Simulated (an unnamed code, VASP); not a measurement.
# TiO2 (Anatase): VASP beside the unnamed code, part 3 of 3

Wanted: the spread between two codes on one cell, functional and k mesh.

VASP 6.6.1 and the unnamed code.

So far. Step 6 (VASP: band structure, PBEsol): The run ends at a pressure of -0.38 GPa, with forces up to 0.0080 eV/Å.

## (11) the unnamed code: band structure, PBE

Level of this step: the unnamed code beside VASP: Kohn-Sham DFT, plane waves, PBE (unnamed code).

The same cell, functional, mesh and smearing now go to the unnamed code, which takes its cutoff from its data sets.

input.yaml reads:

```yaml
crystal:
  lattice:
    - [-1.8921, 1.8921, 4.7573]
    - [1.8921, -1.8921, 4.7573]
    - [1.8921, 1.8921, -4.7573]
  atoms:
    - { symbol: Ti, position: [0.0, 0.0, 0.0] }
    - { symbol: Ti, position: [0.75, 0.25, 0.5] }
    - { symbol: O, position: [0.2081, 0.2081, 0.0] }
    - { symbol: O, position: [0.9581, 0.4581, 0.5] }
    - { symbol: O, position: [0.5419, 0.0419, 0.5] }
    - { symbol: O, position: [0.7919, 0.7919, 0.0] }
hamiltonian:
  xc: pbe
  pseudopotentials: { kind: paw }
kpoints:
  mp_grid: { grid: [5, 5, 5] }
  band_path:
    path:
      - [0.0, 0.0, 0.0]
      - [0.0, 0.0, 0.2]
      - [0.0, 0.0, 0.4]
      - [0.0, 0.0, 0.43333]
      - [-0.01055, 0.01055, 0.5]
      - [-0.04218, 0.04218, 0.5]
      - [-0.07382, 0.07382, 0.5]
      - [-0.13521, 0.13521, 0.44388]
      - [-0.2194, 0.2194, 0.3597]
      - [-0.28955, 0.28955, 0.28955]
      - [-0.17373, 0.17373, 0.17373]
      - [-0.05791, 0.05791, 0.05791]
      - [0.06667, 0.06667, -0.06667]
      - [0.26667, 0.26667, -0.26667]
      - [0.46667, 0.46667, -0.46667]
      - [0.44388, 0.55612, -0.44388]
      - [0.3597, 0.6403, -0.3597]
      - [0.28955, 0.71045, -0.28955]
      - [0.17373, 0.62627, -0.17373]
      - [0.05791, 0.54209, -0.05791]
      - [0.03333, 0.46667, 0.03333]
      - [0.13333, 0.36667, 0.13333]
      - [0.23333, 0.26667, 0.23333]
      - [0.31667, 0.31667, 0.16224]
      - [0.41667, 0.41667, 0.0306]
      - [0.5, 0.5, -0.07909]
      - [0.5, 0.5, -0.24746]
      - [0.5, 0.5, -0.41582]
      - [0.03333, 0.03333, 0.46667]
      - [0.13333, 0.13333, 0.36667]
      - [0.25, 0.25, 0.25]
    npoints: 1
scf:
  occupations: { method: gaussian, width: 0.02 }
  n_extra_bands: 9
output:
  forces: true
  stress: true
  eigenvalues: true
```

On the command line:

```
> dft run input.yaml --threads 4 --pin off --max-ram 9216MiB --backend cpu --events-out ev --progress --plain --runs-dir out
```

Numbers of over 12 decimals in the logs are rounded to 6 here.

The log of the run:

```text
[...]
Crystal: 6 atoms, lattice volume = 68.125 Å³
Basis set: ecut = 420 eV, 1315 PW (Γ), FFT grids on a1+a3, a2+a3, a3, exchange–correlation on 54×54×80 points (8 copies of the dense FFT grid, shifted against one another)
Bands: 33, of which v1, the nominal top of the filled ones, is band 24 counted from 1 (23 counted from 0)
Symmetry: 16 space group operations
[...]
k-point 0: bands = [... 20 lower, 6.5768, 6.5768, 6.8605, 6.8605, 9.4564, 10.1971, 11.3376, 11.3376, ... 5 higher]
  k-point 1: bands = [... 20 lower, 5.7565, 6.2033, 6.7314, 7.0778, 10.3057, 10.5015, 10.6573, 10.9832, ... 5 higher]
  k-point 2: bands = [... 20 lower, 5.0209, 5.9503, 7.0207, 7.3210, 10.5187, 10.8034, 10.9050, 11.2161, ... 5 higher]
  k-point 17: bands = [... 20 lower, 6.0264, 6.6002, 6.7512, 6.8049, 10.0534, 10.4929, 10.7779, 10.8879, ... 5 higher]
[key lines of the parts left out:]
SCF converged after 7 iterations
Free energy (F): -7277.469922 eV
Fermi energy:    8.388802 eV
P = ⅓ Tr σ = 5.1723 GPa (51.723 kbar)
```

Run time: 1.3 s. Hardware: 4 threads of Arm Neoverse V1, shared host; peak memory 0.37 GiB; 4.5 s of CPU time.

## (12) Side by side

Both answers:

```
                     quantity  unnamed  VASP  difference
               pressure (GPa)    5.17   5.89       -0.71
gap over the path points (eV)   2.119  2.094      +0.025
```

Forces (eV/Å; atoms numbered as in POSCAR):

```
atom       unnamed x, y, z          VASP x, y, z
 Ti1   0.000, 0.000, 0.000   0.000, 0.000, 0.000
 Ti2   0.000, 0.000, 0.000   0.000, 0.000, 0.000
  O3   0.000, 0.000, 0.098   0.000, 0.000, 0.121
  O4   0.000, 0.000, 0.098   0.000, 0.000, 0.121
  O5  0.000, 0.000, -0.098  0.000, 0.000, -0.121
  O6  0.000, 0.000, -0.098  0.000, 0.000, -0.121
```

Levels at points of the path, from each program's valence-band top (eV; 4 filled, then empty):

```
k (reciprocal lattice)                                 unnamed                                    VASP
     0.000 0.000 0.000  -0.76 -0.76 -0.48 -0.48 2.12 2.86 4.00  -0.77 -0.77 -0.48 -0.48 2.09 2.83 3.97
     0.000 0.000 0.200  -1.58 -1.13 -0.61 -0.26 2.97 3.16 3.32  -1.59 -1.14 -0.61 -0.26 2.94 3.13 3.30
     0.000 0.000 0.400  -2.32 -1.39 -0.32 -0.02 3.18 3.47 3.57  -2.32 -1.39 -0.32 -0.02 3.15 3.44 3.54
     0.000 0.000 0.433   -2.44 -1.62 -0.20 0.00 3.24 3.44 3.67   -2.44 -1.62 -0.20 0.00 3.21 3.41 3.65
    -0.011 0.011 0.500  -2.06 -2.06 -0.05 -0.05 3.35 3.35 3.83  -2.07 -2.07 -0.05 -0.05 3.33 3.33 3.80
    -0.042 0.042 0.500  -2.01 -2.01 -0.06 -0.06 3.35 3.35 3.81  -2.02 -2.02 -0.06 -0.06 3.32 3.32 3.79
    -0.074 0.074 0.500  -1.92 -1.92 -0.08 -0.08 3.33 3.33 3.78  -1.93 -1.93 -0.08 -0.08 3.30 3.30 3.75
    -0.135 0.135 0.444  -2.01 -1.38 -0.27 -0.16 3.22 3.26 3.64  -2.01 -1.39 -0.27 -0.16 3.19 3.23 3.62
    -0.219 0.219 0.360  -1.33 -1.01 -0.70 -0.66 3.17 3.25 3.63  -1.34 -1.01 -0.70 -0.66 3.14 3.22 3.60
    -0.290 0.290 0.290  -1.19 -0.94 -0.91 -0.82 3.22 3.49 3.58  -1.20 -0.94 -0.91 -0.83 3.20 3.46 3.56
```

The forces differ by 11 meV/Å r.m.s., which is 18.5 % of the r.m.s. force of 0.06 eV/Å (both taken over all components). Among the levels compared (up to four filled and three empty ones at each point), filled levels agree within 8 meV and empty ones within 29 meV. The unnamed code's pressure holds a Pulay correction of 0.68 GPa; VASP's holds none.

## (13) Results

* r.m.s. force difference (band structure, LDA): 17 meV/Å
* difference in pressure (band structure, LDA): -1.2 GPa
* difference in gap over the path points (band structure, PBEsol): 0.025 eV
* r.m.s. force difference (band structure, PBEsol): 10 meV/Å
* difference in pressure (band structure, PBEsol): -0.67 GPa
* difference in gap over the path points (band structure, PBE): 0.025 eV
* r.m.s. force difference (band structure, PBE): 11 meV/Å
* difference in pressure (band structure, PBE): -0.71 GPa

In words: The r.m.s. force difference is 17 meV/Å (band structure, LDA), beyond the 12 meV/Å picked in this series as the mark of a large difference. Also far apart in the band structure, LDA pair: the difference in pressure, -1.2 GPa. For band structure, LDA: no further run halves the r.m.s. force difference; only the unnamed code's side was varied. The all-electron run, which needs no data set, lies 14 meV/Å from VASP, against 17 for the unnamed code's PAW result. For band structure, PBEsol: no further run halves the difference in gap over the path points; only the unnamed code's side was varied. The all-electron run, which needs no data set, lies 0.019 eV from VASP and 0.0056 eV from the unnamed code's PAW result, so it sides with the unnamed code. 5 further runs on this material are not shown. How closely two codes agree says nothing of how well the functional describes the real material.

[Lines on the potential files, build, host, timing and source positions are cut from VASP's logs without a mark.]

[Logs are printed without paths, hosts, clocks, repeated set-up lines and the standing remarks that a program may print on its own settings, such as how far it seeks lower states.]

[Hosts, paths, dates, database ids (printed as entryN), source tags and the programs' standing remarks are cut or masked in the printed files.]
